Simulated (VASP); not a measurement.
# Sr2CdPt2 (P1) in VASP: single point with PBEsol

Aim: the single point of Sr2CdPt2 with PBEsol.

Everything below comes from runs of VASP 6.6.1. Logs are shortened: lines on timing, memory, paths and dates and some standing lists are left out, and cuts for length are marked.

### 1 The cell of the first run

The typed cell holds 5 atoms: a = 5.877 Å, b = 4.523 Å, c = 5.877 Å, α = 67.37°, β = 119.89°, γ = 112.63°.

### 2 Single point, PBEsol

Input file INCAR:

```
  ALGO = Normal
  EDIFF = 1E-6
  ENCUT = 400
  GGA = PS
  GGA_COMPAT = F
  ISIF = 2
  ISMEAR = 0
  LASPH = T
  LCHARG = T
  LELF = T
  LREAL = F
  LVHAR = T
  LWAVE = F
  NBANDS = 34
  NELM = 120
  PREC = Accurate
  SIGMA = 0.1
```

Input file KPOINTS:

```
k-points
0
Gamma
  3 4 3
```

Input file POSCAR:

```
Sr2CdPt2
1.0
   -2.2613860000      2.9435810000      4.5565970000
    4.5227720000      0.0000000000      0.0000000000
    2.2613860000      2.9435810000     -4.5565970000
Pt Cd Sr
2 1 2
Direct
    0.7178315002      0.4821867888      0.7089272675
    0.2700861624      0.4918875856      0.2868429658
   -0.0018208125      0.0016264347      0.0274470820
    0.6890601675      0.1880478561      0.3051475679
    0.2781674290      0.8459327577      0.6751217789
```

Potentials or basis: VASP PAW PBE potentials, release 64 (Pt, Cd, Sr_sv).

Run with:

```bash
> cat potpaw_PBE.64/Pt/POTCAR potpaw_PBE.64/Cd/POTCAR potpaw_PBE.64/Sr_sv/POTCAR > POTCAR
> mpirun -np 1 vasp_std > vasp.out
```

OUTCAR:

```text
EDIFF = 1E-6
   ENCUT = 400
   GGA = PS
   ISIF = 2
   ISMEAR = 0
   LASPH = T
   LREAL = F
   NELM = 120
   PREC = Accurate

 ion  position               nearest neighbor table
   1  0.718  0.482  0.709-   2 2.57   3 2.74   3 3.01   5 3.03   4 3.05   5 3.13   4 3.17   4 3.30
                             2 3.33   5 3.45
   2  0.270  0.492  0.287-   1 2.57   3 2.69   3 2.81   5 2.93   4 3.17   4 3.19   4 3.19   5 3.23
                             1 3.33   5 3.34
   3  0.998  0.002  0.027-   2 2.69   1 2.74   2 2.81   1 3.01   5 3.21   4 3.42   4 3.44   4 3.56
                             4 3.57   5 3.58   5 3.59   5 3.75
   4  0.689  0.188  0.305-   1 3.05   2 3.17   1 3.17   2 3.19   2 3.19   1 3.30   3 3.42   3 3.44
                             3 3.56   5 3.57   3 3.57   5 3.62   5 3.82   5 3.89   5 4.07
   5  0.278  0.846  0.675-   2 2.93   1 3.03   1 3.13   3 3.21   2 3.23   2 3.34   1 3.45   4 3.57
                             3 3.58   3 3.59   4 3.62   3 3.75   4 3.82   4 3.89   4 4.07

  LATTYP: Found a body centered orthorhombic cell.
 ALAT       =     4.5227720000
 B/A-ratio  =     1.3016711875
 C/A-ratio  =     2.0149576410

  Lattice vectors:

 A1 = (  -2.2613860000,   2.9435810000,   4.5565970000)
 A2 = (   2.2613860000,  -2.9435810000,   4.5565970000)
 A3 = (   2.2613860000,   2.9435810000,  -4.5565970000)

Analysis of symmetry for initial positions (statically):
=====================================================================
 Subroutine PRICEL returns:
 Original cell was already a primitive cell.

 Routine SETGRP: Setting up the symmetry group for a
 body centered orthorhombic supercell.

 Subroutine GETGRP returns: Found  1 space group operations
 (whereof  1 operations were pure point group operations)
 out of a pool of  8 trial point group operations.

The static configuration has the point symmetry C_1 .

Analysis of symmetry for dynamics (positions and initial velocities):
=====================================================================
 Subroutine PRICEL returns:
 Original cell was already a primitive cell.

 Routine SETGRP: Setting up the symmetry group for a
 body centered orthorhombic supercell.

 Subroutine GETGRP returns: Found  1 space group operations
 (whereof  1 operations were pure point group operations)
 out of a pool of  8 trial point group operations.

The dynamic configuration has the point symmetry C_1 .

 Subroutine INISYM returns: Found  1 space group operations
 (whereof  1 operations are pure point group operations),
 and found     1 'primitive' translations

----------------------------------------------------------------------------------------

                                     Primitive cell

  volume of cell :     121.3253

  direct lattice vectors                    reciprocal lattice vectors
    -2.261386000  2.943581000  4.556597000     0.000000000  0.169861132  0.109731012
     4.522772000  0.000000000  0.000000000     0.221103341  0.000000000  0.109731012
     2.261386000  2.943581000 -4.556597000     0.000000000  0.169861132 -0.109731012

  length of vectors
     5.877168703  4.522772000  5.877168703     0.202221905  0.246835132  0.202221905

  position of ions in fractional coordinates (direct lattice)
     0.717831500  0.482186789  0.708927268
     0.270086162  0.491887586  0.286842966
     0.998179187  0.001626435  0.027447082
     0.689060168  0.188047856  0.305147568
     0.278167429  0.845932758  0.675121779

  ion indices of the primitive-cell ions
   primitive index   ion index
                 1           1
                 2           2
                 3           3
                 4           4
                 5           5

----------------------------------------------------------------------------------------

 KPOINTS: k-points

Automatic generation of k-mesh.
 Grid dimensions read from file:
 generate k-points for:    3    4    3

 Generating k-lattice:

[... 14 lines left out ...]
|           W    W   A  A   R    R  NN   N  II  NN   N  G    G  !!!           |
|           W    W  A    A  R    R  N N  N  II  N N  N  G       !!!           |
|           W WW W  AAAAAA  RRRRR   N  N N  II  N  N N  G  GGG   !            |
|           WW  WW  A    A  R   R   N   NN  II  N   NN  G    G                |
|           W    W  A    A  R    R  N    N  II  N    N   GGGG   !!!           |
|                                                                             |
|     Your reciprocal lattice and k-lattice belong to different lattice       |
|     classes:                                                                |
|                                                                             |
|        The reciprocal lattice is face-centered orthorhombic,                |
|        whereas your k-lattice is base-centered monoclinic.                  |
|                                                                             |
|     Results are often still useful ...                                      |
|                                                                             |
 -----------------------------------------------------------------------------

 WARNING: IBZKPT: internal override: KBLOWUP is changed to .FALSE.
      ... skipping the blow-up phase ...

 Subroutine IBZKPT returns following result:
 ===========================================

 Found     19 irreducible k-points:

 Following reciprocal coordinates:
            Coordinates               Weight
  0.000000  0.000000  0.000000      1.000000
  0.333333  0.000000  0.000000      2.000000
 -0.000000  0.250000  0.000000      2.000000
  0.333333  0.250000  0.000000      2.000000
 -0.333333  0.250000 -0.000000      2.000000
 -0.000000  0.500000  0.000000      1.000000
[... 11 lines left out ...]
  0.333333 -0.250000  0.333333      2.000000
 -0.333333 -0.250000  0.333333      2.000000
   k-points           NKPTS =     19   k-points in BZ     NKDIM =     19   number of bands    NBANDS=     34
   number of dos      NEDOS =    301   number of ions     NIONS =      5
   total plane-waves  NPLWV =  48000
   dimension x,y,z NGX =    40 NGY =   30 NGZ =   40
   dimension x,y,z NGXF=    80 NGYF=   60 NGZF=   80
   ions per type =               2   1   2
   NGX,Y,Z   is equivalent  to a cutoff of  11.31, 11.03, 11.31 a.u.
   NGXF,Y,Z  is equivalent  to a cutoff of  22.63, 22.05, 22.63 a.u.
 SYSTEM =  unknown system
   PREC   = accura    normal or accurate (medium, high low for compatibility)
   ISTART =      0    job   : 0-new  1-cont  2-samecut
   ICHARG =      2    charge: 1-file 2-atom 10-const
   ISPIN  =      1    spin polarized calculation?
   LNONCOLLINEAR =      F non collinear calculations
   LSORBIT =      F    spin-orbit coupling
   LASPH  =      T    aspherical Exc in radial PAW
   ENCUT  =  400.0 eV  29.40 Ry    5.42 a.u.   9.58  7.38  9.58*2*pi/ulx,y,z
   NELM   =    120;   NELMIN=  2; NELMDL= -5     # of ELM steps
   EDIFF  = 0.1E-05   stopping-criterion for ELM
   LREAL  =      F    real-space projection
   EDIFFG = 0.1E-04   stopping-criterion for IOM
   NSW    =      0    number of steps for IOM
   IBRION =     -1    ionic relax: 0-MD 1-quasi-New 2-CG
   NFREE  =      0    steps in history (QN), initial steepest desc. (CG)
   ISIF   =      2    stress and relaxation
   ISYM   =      2    0-nonsym 1-usesym 2-fastsym
   POTIM  = 0.5000    time-step for ionic-motion
   TEBEG  =    0.0;   TEEND  =   0.0 temperature during run
   PSTRESS=    0.0 pullay stress
   NELECT =      52.0000    total number of electrons
   NUPDOWN=      -1.0000    fix difference up-down
   EMIN   =  10.00;   EMAX   =-10.00  energy-range for DOS
   EFERMI =   0.00;   METHOD = LEGACY
   ISMEAR =     0;   SIGMA  =   0.10  broadening in eV -4-tet -1-fermi 0-gaus
   EFERMI_NEDOS =   21; number of points for ismear=-14 and -15
   IALGO  =     38    algorithm
   IMIX   =      4    mixing-type and parameters
     AMIX     =   0.40;   BMIX     =  1.00
     AMIX_MAG =   1.60;   BMIX_MAG =  1.00
  volume/ion in A,a.u.               =      24.27       163.75
  Fermi-wavevector in a.u.,A,eV,Ry     =   1.234314  2.332514 20.728885  1.523530
  Thomas-Fermi vector in A             =   2.369009
   LORBIT       =      0    0 simple, 1 ext, 2 COOP (PROOUT), +10 PAW based schemes
   GGA     = PS    functional components
   LHFCALC =     F    Hartree Fock is set to
   AEXX    =    0.0000 exact exchange contribution
   IVDW    =     0    specifies the selected vdW correction
   LEPSILON=     F    determine dielectric tensor
   LRPA    =     F    only Hartree local field effects (RPA)
 non-spin polarized calculation
 Gauss-broadening in eV      SIGMA  =   0.10
  energy-cutoff  :      400.00
  volume of cell :      121.33
 maximum number of plane-waves:      2233
 NGX is ok and might be reduce to    40
   NGX = 19   NGY = 15   NGZ = 19

 number of electron      52.0000000 magnetization

 Free energy of the ion-electron system (eV)
  ---------------------------------------------------
  ext. energy  EPLUGINS =         0.00000000
  ---------------------------------------------------
  free energy    TOTEN  =       -21.95537063 eV

  energy without entropy =      -21.94400343  energy(sigma->0) =      -21.94968703

 E-fermi :   4.7338     XC(G=0): -10.5238

 val. band max:        4.7044000282   @ k =   0.0000   0.2500   0.3333
 cond. band min:       4.7616796996   @ k =   0.3333  -0.2500   0.3333
 fundamental gap:      0.0572796713
 Fermi energy:         4.7337960530

 k-point     1 :       0.0000    0.0000    0.0000
  band No.  band energies     occupation
      1     -30.4111      2.00000
      2     -30.3388      2.00000
      3     -12.7447      2.00000
      4     -12.6337      2.00000
      5     -12.5431      2.00000
      6     -12.4127      2.00000
[... 692 lines left out ...]
     33       9.0031      0.00000
     34       9.7031      0.00000

------------------------ aborting loop because EDIFF is reached ----------------------------------------

  FORCE on cell =-STRESS in cart. coord.  units (eV):
  Direction    XX          YY          ZZ          XY          YZ          ZX
  --------------------------------------------------------------------------------------
  -------------------------------------------------------------------------------------
  Total        1.6674626      1.7301781      0.4277230     -0.0783015     -0.0464503      0.6264433
  in kB       22.0199027     22.8481006      5.6483542     -1.0340212     -0.6134054      8.2725819
  external PRESSURE =      16.8387858 kB  Pullay stress =       0.0000000 kB

 VOLUME and BASIS-vectors are now :
 -----------------------------------------------------------------------------
  energy-cutoff  :      400.00
  volume of cell :      121.33
      direct lattice vectors                 reciprocal lattice vectors
    -2.261386000  2.943581000  4.556597000     0.000000000  0.169861132  0.109731012
     4.522772000  0.000000000  0.000000000     0.221103341  0.000000000  0.109731012
     2.261386000  2.943581000 -4.556597000     0.000000000  0.169861132 -0.109731012

 POSITION                                       TOTAL-FORCE (eV/Angst)
 -----------------------------------------------------------------------------------
      2.16068      4.19978      0.04057         0.647808      1.056867     -0.249323
      2.26259      1.63937     -0.07635         0.653632     -0.930108      0.329360
     -2.18784      3.01901      4.42323        -0.676817     -0.696530      0.275947
     -0.01768      2.92653      1.74933         0.205760     -0.126284      0.308047
      4.72363      2.80608     -1.80876        -0.830382      0.696055     -0.664031
 -----------------------------------------------------------------------------------
    total drift:                               -0.000013     -0.000412      0.000485

  FREE ENERGIE OF THE ION-ELECTRON SYSTEM (eV)
  ---------------------------------------------------
  free  energy   TOTEN  =       -21.9553706289 eV

  energy  without entropy=      -21.9440034288  energy(sigma->0) =      -21.94968703
```

Run time: 51 s. Hardware: 1 thread of Intel Xeon 8481C, shared host; peak memory 0.23 GiB.

What came out:

* Free energy: -21.9554 eV
* Pressure: 1.7 GPa
* Largest force: 1.271 eV/Å
* Band gap on the k mesh: zero (bands 26 and 27 overlap by 0.65 eV)

Forces on the atoms (eV/Å):
```
Pt   0.648  1.057 -0.249
Pt   0.654 -0.930  0.329
Cd  -0.677 -0.697  0.276
Sr   0.206 -0.126  0.308
Sr  -0.830  0.696 -0.664
```

Stress tensor (GPa, compression positive):
```
 2.20 -0.10  0.83
-0.10  2.28 -0.06
 0.83 -0.06  0.56
```

Caveat: the k points lie up to 0.42 Å⁻¹ apart, too coarse for converged energies and pressures of a metal; the PAW data sets were made with another functional, which shifts forces and pressure a little; spin-orbit coupling is left out, which moves the levels of the heavy elements.

The gap in the log of VASP goes by the Fermi energy; the results here count the filled bands.